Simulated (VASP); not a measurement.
# CdIn3 (Fm-3m) in VASP: elastic constants with PBEsol+D3(BJ)

Aim: the elastic constants of CdIn3 with PBEsol+D3(BJ).

Everything below comes from runs of VASP 6.6.1. Logs are shortened: lines on timing, memory, paths and dates and some standing lists are left out, and cuts for length are marked.

## 1. The cell of the first run

Symmetry: Fm-3m, No. 225, cubic system. The conventional cell has a = 7.209 Å, b = 7.209 Å, c = 7.209 Å, α = 90.00°, β = 90.00°, γ = 90.00°. Within 4.1 Å of Cd (site symmetry m-3m) lie 14 In at 3.12 to 3.60 Å. Within 4.1 Å of In (site symmetry -43m) lie 4 Cd at 3.12 Å and 10 In at 3.12 to 3.60 Å. In (site symmetry m-3m) has 8 In at 3.12 Å and 6 Cd at 3.60 Å within 4.1 Å.

## 2. Elastic constants, PBEsol+D3(BJ)

Contents of INCAR:

```
SYSTEM = CdIn3
ALGO = Normal
EDIFF = 1E-8
ENCUT = 600
GGA = PS
IBRION = 6
ISIF = 3
ISMEAR = 1
IVDW = 12
LASPH = .TRUE.
LCHARG = .FALSE.
LREAL = .FALSE.
LWAVE = .FALSE.
NBANDS = 34
NELM = 100
NFREE = 2
NSW = 1
POTIM = 0.015
PREC = Accurate
SIGMA = 0.1
```

Contents of KPOINTS:

```
k-points
0
G
  5 5 5
  0 0 0
```

Contents of POSCAR:

```
CdIn3
1.0
    0.0000000000      3.6044595530      3.6044595530
    3.6044595530      0.0000000000      3.6044595530
    3.6044595530      3.6044595530      0.0000000000
Cd In
1 3
Direct
    0.0000000000      0.0000000000      0.0000000000
    0.2500000000      0.2500000000      0.2500000000
    0.7500000000      0.7500000000      0.7500000000
    0.5000000000      0.5000000000      0.5000000000
```

Potentials or basis: VASP PAW PBE potentials, release 64 (Cd, In_d).

Started as:

```
$ cat potpaw_PBE.64/Cd/POTCAR potpaw_PBE.64/In_d/POTCAR > POTCAR
$ mpirun -np 1 vasp_std > vasp.out
```

OUTCAR:

```text
SYSTEM = CdIn3
   EDIFF = 1E-8
   ENCUT = 600
   GGA = PS
   IBRION = 6
   ISIF = 3
   ISMEAR = 1
   IVDW = 12
   LASPH = .TRUE.
   LREAL = .FALSE.
   NELM = 100
   NFREE = 2
   NSW = 1
   POTIM = 0.015
   PREC = Accurate
 IVDW          = 12

 ion  position               nearest neighbor table
   1  0.000  0.000  0.000-   3 3.12   3 3.12   3 3.12   2 3.12   3 3.12   2 3.12   2 3.12   2 3.12
                             4 3.60   4 3.60   4 3.60   4 3.60   4 3.60   4 3.60
   2  0.250  0.250  0.250-   1 3.12   1 3.12   1 3.12   1 3.12   4 3.12   4 3.12   4 3.12   4 3.12
                             3 3.60   3 3.60   3 3.60   3 3.60   3 3.60   3 3.60
   3  0.750  0.750  0.750-   4 3.12   4 3.12   4 3.12   1 3.12   4 3.12   1 3.12   1 3.12   1 3.12
                             2 3.60   2 3.60   2 3.60   2 3.60   2 3.60   2 3.60
   4  0.500  0.500  0.500-   2 3.12   2 3.12   2 3.12   2 3.12   3 3.12   3 3.12   3 3.12   3 3.12
                             1 3.60   1 3.60   1 3.60   1 3.60   1 3.60   1 3.60

  LATTYP: Found a face centered cubic cell.
 ALAT       =     7.2089191060

  Lattice vectors:

 A1 = (   0.0000000000,   3.6044595530,   3.6044595530)
 A2 = (   3.6044595530,   0.0000000000,   3.6044595530)
 A3 = (   3.6044595530,   3.6044595530,   0.0000000000)

Analysis of symmetry for initial positions (statically):
=====================================================================
 Subroutine PRICEL returns:
 Original cell was already a primitive cell.

 Routine SETGRP: Setting up the symmetry group for a
 face centered cubic supercell.

 Subroutine GETGRP returns: Found 48 space group operations
 (whereof 48 operations were pure point group operations)
 out of a pool of 48 trial point group operations.

The static configuration has the point symmetry O_h .

Analysis of symmetry for dynamics (positions and initial velocities):
=====================================================================
 Subroutine PRICEL returns:
 Original cell was already a primitive cell.

 Routine SETGRP: Setting up the symmetry group for a
 face centered cubic supercell.

 Subroutine GETGRP returns: Found 48 space group operations
 (whereof 48 operations were pure point group operations)
 out of a pool of 48 trial point group operations.

The dynamic configuration has the point symmetry O_h .

 Subroutine INISYM returns: Found 48 space group operations
 (whereof 48 operations are pure point group operations),
 and found     1 'primitive' translations

----------------------------------------------------------------------------------------

                                     Primitive cell

  volume of cell :      93.6592

  direct lattice vectors                    reciprocal lattice vectors
     0.000000000  3.604459553  3.604459553    -0.138717051  0.138717051  0.138717051
     3.604459553  0.000000000  3.604459553     0.138717051 -0.138717051  0.138717051
     3.604459553  3.604459553  0.000000000     0.138717051  0.138717051 -0.138717051

  length of vectors
     5.097475585  5.097475585  5.097475585     0.240264980  0.240264980  0.240264980

  position of ions in fractional coordinates (direct lattice)
     0.000000000  0.000000000  0.000000000
     0.250000000  0.250000000  0.250000000
     0.750000000  0.750000000  0.750000000
     0.500000000  0.500000000  0.500000000

  ion indices of the primitive-cell ions
   primitive index   ion index
                 1           1
                 2           2
                 3           3
                 4           4

----------------------------------------------------------------------------------------

[... 75 lines left out ...]
  volume/ion in A,a.u.               =      23.41       158.01
  Fermi-wavevector in a.u.,A,eV,Ry     =   1.336846  2.526273 24.315753  1.787157
  Thomas-Fermi vector in A             =   2.465441
   LORBIT       =      0    0 simple, 1 ext, 2 COOP (PROOUT), +10 PAW based schemes
   GGA     = PS    functional components
   LHFCALC =     F    Hartree Fock is set to
   AEXX    =    0.0000 exact exchange contribution
   IVDW    =    12    specifies the selected vdW correction
   LEPSILON=     F    determine dielectric tensor
   LRPA    =     F    only Hartree local field effects (RPA)
 finite differences with symmetry
 non-spin polarized calculation
 Methfessel and Paxton  Order N= 1 SIGMA  =   0.10
  energy-cutoff  :      600.00
  volume of cell :       93.66
 maximum number of plane-waves:      3134
 NGX is ok and might be reduce to    42
   NGX = 21   NGY = 21   NGZ = 21

--------------------------------------- Ionic step        1  -------------------------------------------

 number of electron      50.9999988 magnetization

 Free energy of the ion-electron system (eV)
  ---------------------------------------------------
  ext. energy  EPLUGINS =         0.00000000
  ---------------------------------------------------
  free energy    TOTEN  =        -9.70219647 eV

  energy without entropy =       -9.69557623  energy(sigma->0) =       -9.69998973

------------------------ aborting loop because EDIFF is reached ----------------------------------------

 Edisp (eV)   -1.58922

 E8    (eV) :    -1.1303
[... 111 lines left out ...]
  FREE ENERGIE OF THE ION-ELECTRON SYSTEM (eV)
  ---------------------------------------------------
  free  energy   TOTEN  =       -11.2900218289 eV

  energy  without entropy=      -11.2873362899  energy(sigma->0) =      -11.28912665

[... ionic steps 4 to 16 ...]

--------------------------------------- Ionic step       17  -------------------------------------------

 number of electron      50.9999991 magnetization

------------------------ aborting loop because EDIFF is reached ----------------------------------------
[... 79 lines left out ...]
--------------------------------------- Ionic step       19  -------------------------------------------

 number of electron      50.9999991 magnetization

 Free energy of the ion-electron system (eV)
  ---------------------------------------------------
  ext. energy  EPLUGINS =         0.00000000
  ---------------------------------------------------
  free energy    TOTEN  =        -9.70192376 eV

  energy without entropy =       -9.69531867  energy(sigma->0) =       -9.69972207

 E-fermi :   7.1673     XC(G=0): -10.9140

 val. band max:        7.0005284697   @ k =   0.4000   0.0000   0.0000
 cond. band min:       7.1735732912   @ k =   0.2000   0.0000   0.0000
 fundamental gap:      0.1730448215
 Fermi energy:         7.1673456946

 k-point     1 :       0.0000    0.0000    0.0000
  band No.  band energies     occupation
      1      -7.7239      2.00000
      2      -7.7238      2.00000
      3      -7.6747      2.00000
      4      -7.6746      2.00000
      5      -7.6746      2.00000
      6      -7.5159      2.00000
[... 690 lines left out ...]
  FREE ENERGIE OF THE ION-ELECTRON SYSTEM (eV)
  ---------------------------------------------------
  free  energy   TOTEN  =       -11.2911435396 eV

  energy  without entropy=      -11.2845384527  energy(sigma->0) =      -11.28894184

 INTERNAL STRAIN TENSORS FROM STRAINED CELLS
 ============================================

 INTERNAL STRAIN TENSOR FOR ION    1 for displacements in x,y,z  (eV/Angst):
          X           Y           Z          XY          YZ          ZX
  --------------------------------------------------------------------------------
  x     0.00000    -0.00000     0.00000     0.00000    -0.00000     0.00000
  y    -0.00000     0.00000     0.00000     0.00000     0.00000     0.00000
  z    -0.00000    -0.00000    -0.00000    -0.00000    -0.00000    -0.00000

 INTERNAL STRAIN TENSORS FROM DISPLACED ATOMS
 ============================================

 INTERNAL STRAIN TENSOR FOR ION    1 for displacements in x,y,z  (eV/Angst):
          X           Y           Z          XY          YZ          ZX
  --------------------------------------------------------------------------------
  x     0.00000     0.00000     0.00000     0.00000     0.00000     0.00000
  y     0.00000     0.00000     0.00000     0.00000     0.00000     0.00000
  z     0.00000     0.00000     0.00000     0.00000     0.00000     0.00000

 INTERNAL STRAIN TENSOR FOR ION    4 for displacements in x,y,z  (eV/Angst):
          X           Y           Z          XY          YZ          ZX
  --------------------------------------------------------------------------------
  x     0.00000     0.00000     0.00000     0.00000     0.00000     0.00000
  y     0.00000     0.00000     0.00000     0.00000     0.00000     0.00000
  z     0.00000     0.00000     0.00000     0.00000     0.00000     0.00000

 Eigenvectors and eigenvalues of the dynamical matrix
 ----------------------------------------------------

   1 f  =    2.657782 THz    16.699336 2PiTHz   88.654060 cm-1    10.991698 meV
             X         Y         Z           dx          dy          dz
      0.000000  0.000000  0.000000    -0.012602    0.001601   -0.011406
      1.802230  1.802230  1.802230     0.305220   -0.038783    0.276238
      5.406689  5.406689  5.406689     0.305220   -0.038783    0.276238
      3.604460  3.604460  3.604460    -0.598670    0.076071   -0.541825
[... 71 lines left out ...]
  12 f/i=    0.005703 THz     0.035831 2PiTHz    0.190223 cm-1     0.023585 meV
             X         Y         Z           dx          dy          dz
      0.000000  0.000000  0.000000    -0.086303    0.486113    0.016844
      1.802230  1.802230  1.802230    -0.087728    0.494140    0.017122
      5.406689  5.406689  5.406689    -0.087728    0.494140    0.017122
      3.604460  3.604460  3.604460    -0.087636    0.493622    0.017105

--------------------------------------------------------------------------------------------------------

 ELASTIC MODULI CONTR FROM IONIC RELAXATION (kBar)
 Direction    XX          YY          ZZ          XY          YZ          ZX
 --------------------------------------------------------------------------------
 XX          -0.0000     -0.0000     -0.0000      0.0000      0.0000      0.0000
 YY          -0.0000     -0.0000     -0.0000      0.0000      0.0000      0.0000
 ZZ          -0.0000     -0.0000     -0.0000      0.0000      0.0000      0.0000
 XY           0.0000      0.0000      0.0000   -199.6883      0.0000     -0.0000
 YZ           0.0000      0.0000      0.0000      0.0000   -199.6883     -0.0000
 ZX           0.0000      0.0000      0.0000     -0.0000     -0.0000   -199.6883
 --------------------------------------------------------------------------------

 TOTAL ELASTIC MODULI (kBar)
 Direction    XX          YY          ZZ          XY          YZ          ZX
 --------------------------------------------------------------------------------
 XX         190.9951    721.0805    721.0805     -0.0000      0.0000     -0.0000
 YY         721.0805    190.9951    721.0805     -0.0000      0.0000      0.0000
 ZZ         721.0805    721.0805    190.9951      0.0000      0.0000     -0.0000
 XY          -0.0000     -0.0000      0.0000  -1457.9070      0.0000     -0.0000
 YZ           0.0000      0.0000      0.0000      0.0000  -1457.9070     -0.0000
 ZX          -0.0000      0.0000     -0.0000     -0.0000     -0.0000  -1457.9070
 --------------------------------------------------------------------------------
```

It took 16 min on 1 thread of Intel Xeon 6975P-C (Granite Rapids), shared host; peak memory 0.43 GiB.

Results:

```
Elastic constants C11, C12, C44 : 19, 72, -146 GPa
Voigt bulk modulus              : 54 GPa
Highest phonon frequency at Γ   : 89 cm⁻¹
Dispersion energy per atom      : -0.397 eV
```

Phonon frequencies in cm⁻¹ (negative: imaginary):
| q point | frequencies |
| --- | --- |
| (0.000, 0.000, 0.000) | 0 0 0 76 76 76 80 80 80 89 89 89 |

Elastic tensor in Voigt notation (GPa, in the Cartesian axes of the cell as first typed):
```
  19   72   72    0    0    0
  72   19   72    0    0    0
  72   72   19    0    0    0
   0    0    0 -146    0    0
   0    0    0    0 -146    0
   0    0    0    0    0 -146
```

Clamped-ion elastic tensor (GPa):
```
  19   72   72    0    0    0
  72   19   72    0    0    0
  72   72   19    0    0    0
   0    0    0 -126    0    0
   0    0    0    0 -126    0
   0    0    0    0    0 -126
```

Caveat: the elastic tensor has a negative eigenvalue, so either the cell is unstable as it stands or the mesh is too thin; the PAW data sets were made with another functional, which shifts forces and pressure a little; spin-orbit coupling is left out, which moves the levels of the heavy elements.
